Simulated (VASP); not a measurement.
# MgPd (Pm-3m) in VASP: further runs, part 2 of 2

VASP 6.6.1. Earlier steps stand in the parts before.

**4. Single point, r2SCAN**

This run uses another cell than the first one, of 15.43 Å³/atom.

POSCAR

```
MgPd
1.0
    3.1364434200      0.0000000000      0.0000000000
    0.0000000000      3.1364434200      0.0000000000
    0.0000000000      0.0000000000      3.1364434200
Mg Pd
1 1
Direct
    0.0000000000      0.0000000000      0.0000000000
    0.5000000000      0.5000000000      0.5000000000
```

INCAR.step1

```
SYSTEM = MgPd
PREC     = Accurate       ! precision mode
ENCUT    = 520            ! plane-wave cutoff, eV
ISMEAR   = -1             ! smearing method
SIGMA    = 0.1            ! smearing width, eV
LREAL    = .FALSE.        ! projectors in reciprocal space
LASPH    = .TRUE.         ! aspherical terms in the spheres
NELM     = 60             ! most SCF steps
NBANDS   = 13             ! bands
GGA      = PE             ! functional
ALGO     = Normal         ! electronic algorithm
EDIFF    = 1E-4           ! SCF threshold, eV
LWAVE    = .TRUE.         ! write WAVECAR
LCHARG   = .FALSE.        ! write CHGCAR
```

INCAR.step2

```
SYSTEM = MgPd
PREC     = Accurate       ! precision mode
ENCUT    = 520            ! plane-wave cutoff, eV
EDIFF    = 1E-6           ! SCF threshold, eV
ISMEAR   = -1             ! smearing method
SIGMA    = 0.1            ! smearing width, eV
LREAL    = .FALSE.        ! projectors in reciprocal space
LASPH    = .TRUE.         ! aspherical terms in the spheres
NELM     = 60             ! most SCF steps
ALGO     = Normal         ! electronic algorithm
ISIF     = 2              ! what is computed and relaxed
LWAVE    = .FALSE.        ! write WAVECAR
LCHARG   = .FALSE.        ! write CHGCAR
METAGGA  = R2SCAN         ! meta-GGA
LMIXTAU  = .TRUE.       
NBANDS   = 13             ! bands
ISTART   = 1
```

KPOINTS

```
regular mesh
0
G
  11 11 11
  0 0 0
```

Potentials or basis: VASP PAW PBE potentials, release 64 (Mg, Pd).

Run with:

```bash
cat potpaw_PBE.64/Mg/POTCAR potpaw_PBE.64/Pd/POTCAR > POTCAR
cp INCAR.step1 INCAR
mpirun -np 1 vasp_std > vasp.out
cp INCAR.step2 INCAR
mpirun -np 1 vasp_std > vasp.out
```

OUTCAR:

```text
SYSTEM = MgPd
   PREC = Accurate
   ENCUT = 520
   EDIFF = 1E-6
   ISMEAR = -1
   LREAL = .FALSE.
   LASPH = .TRUE.
   NELM = 60
   ISIF = 2
   METAGGA = R2SCAN
   ISTART = 1

 ion  position               nearest neighbor table
   1  0.000  0.000  0.000-   2 2.72   2 2.72   2 2.72   2 2.72   2 2.72   2 2.72   2 2.72   2 2.72

   2  0.500  0.500  0.500-   1 2.72   1 2.72   1 2.72   1 2.72   1 2.72   1 2.72   1 2.72   1 2.72

  LATTYP: Found a simple cubic cell.
 ALAT       =     3.1364434200

[... 572 lines left out ...]

------------------------ aborting loop because EDIFF is reached ----------------------------------------

  FORCE on cell =-STRESS in cart. coord.  units (eV):
  Direction    XX          YY          ZZ          XY          YZ          ZX
  --------------------------------------------------------------------------------------
  -------------------------------------------------------------------------------------
  Total        0.3421230      0.3421230      0.3421230      0.0000000      0.0000000      0.0000000
  in kB       17.7656256     17.7656256     17.7656256      0.0000000      0.0000000      0.0000000
  external PRESSURE =      17.7656256 kB  Pullay stress =       0.0000000 kB

 VOLUME and BASIS-vectors are now :
 -----------------------------------------------------------------------------
  energy-cutoff  :      520.00
  volume of cell :       30.85
      direct lattice vectors                 reciprocal lattice vectors
     3.136443420  0.000000000  0.000000000     0.318832469  0.000000000  0.000000000
     0.000000000  3.136443420  0.000000000     0.000000000  0.318832469  0.000000000
     0.000000000  0.000000000  3.136443420     0.000000000  0.000000000  0.318832469

 POSITION                                       TOTAL-FORCE (eV/Angst)
 -----------------------------------------------------------------------------------
      0.00000      0.00000      0.00000         0.000000      0.000000      0.000000
      1.56822      1.56822      1.56822         0.000000      0.000000      0.000000
 -----------------------------------------------------------------------------------
    total drift:                                0.000000     -0.000000     -0.000000

  FREE ENERGIE OF THE ION-ELECTRON SYSTEM (eV)
  ---------------------------------------------------
  free  energy   TOTEN  =       -28.5661416923 eV

  energy  without entropy=      -28.5354141588  energy(sigma->0) =      -28.55077793
```

OUTCAR.step1:

```text
SYSTEM = MgPd
   PREC = Accurate
   ENCUT = 520
   ISMEAR = -1
   LREAL = .FALSE.
   LASPH = .TRUE.
[... 606 lines left out ...]
      0.00000      0.00000      0.00000         0.000000      0.000000      0.000000
      1.56822      1.56822      1.56822         0.000000      0.000000      0.000000
 -----------------------------------------------------------------------------------
    total drift:                                0.000000     -0.000000     -0.000000

  FREE ENERGIE OF THE ION-ELECTRON SYSTEM (eV)
  ---------------------------------------------------
  free  energy   TOTEN  =        -8.1631906757 eV

  energy  without entropy=       -8.1323207689  energy(sigma->0) =       -8.14775572
```

OSZICAR.step1:

```text
N       E                     dE             d eps       ncg     rms          rms(c)
DAV:   1     0.459966336450E+02    0.45997E+02   -0.57991E+03  1568   0.818E+02
DAV:   2    -0.744516892383E+01   -0.53442E+02   -0.49777E+02  1681   0.165E+02
DAV:   3    -0.839240475803E+01   -0.94724E+00   -0.94421E+00  1786   0.225E+01
DAV:   4    -0.839706443532E+01   -0.46597E-02   -0.46594E-02  1656   0.173E+00
DAV:   5    -0.839713689276E+01   -0.72457E-04   -0.72457E-04  1801   0.222E-01    0.453E+00
DAV:   6    -0.822702498712E+01    0.17011E+00   -0.17853E+00  1671   0.964E+00    0.140E+00
DAV:   7    -0.817757465775E+01    0.49450E-01   -0.20775E-01  1611   0.338E+00    0.955E-01
DAV:   8    -0.816331219618E+01    0.14262E-01   -0.93190E-03  1671   0.793E-01    0.813E-02
DAV:   9    -0.816319780724E+01    0.11439E-03   -0.57253E-04  1686   0.180E-01    0.577E-02
DAV:  10    -0.816319067567E+01    0.71316E-05   -0.12603E-05   863   0.288E-02
   1 F= -.81631907E+01 E0= -.81477557E+01  d E =-.308699E-01
```

Run time: 78 s. Hardware: 1 thread of Intel Xeon 8259CL, shared host; peak memory 0.16 GiB.

What came out:

* Free energy: -28.5661 eV
* Pressure: 1.8 GPa
* Band gap on the k mesh: zero (bands 6 and 7 overlap by 2.92 eV)

Caveat: the PAW data sets were made with another functional, which shifts forces and pressure a little.

**5. Summary**

| cell | gap on the mesh (eV) | pressure (GPa) |
| --- | --- | --- |
| a = 3.093 Å, 2 atoms | none | 6.9 |
| a = 3.115 Å, 2 atoms | none | 4.2 |
| a = 3.136 Å, 2 atoms | none | 1.8 |

Alike in all rows: task single point; level r2SCAN; potentials or basis VASP PAW PBE potentials, release 64 (Mg, Pd); no spin polarisation; k mesh 11 × 11 × 11; cutoff (eV) 520; smearing fermi-dirac 0.1 eV.

Caveats: the PAW data sets were made with another functional, which shifts forces and pressure a little; the cell stands under pressure (at least some runs).

Total energies depend on the potentials used, so only differences within one code and one set of settings carry meaning.
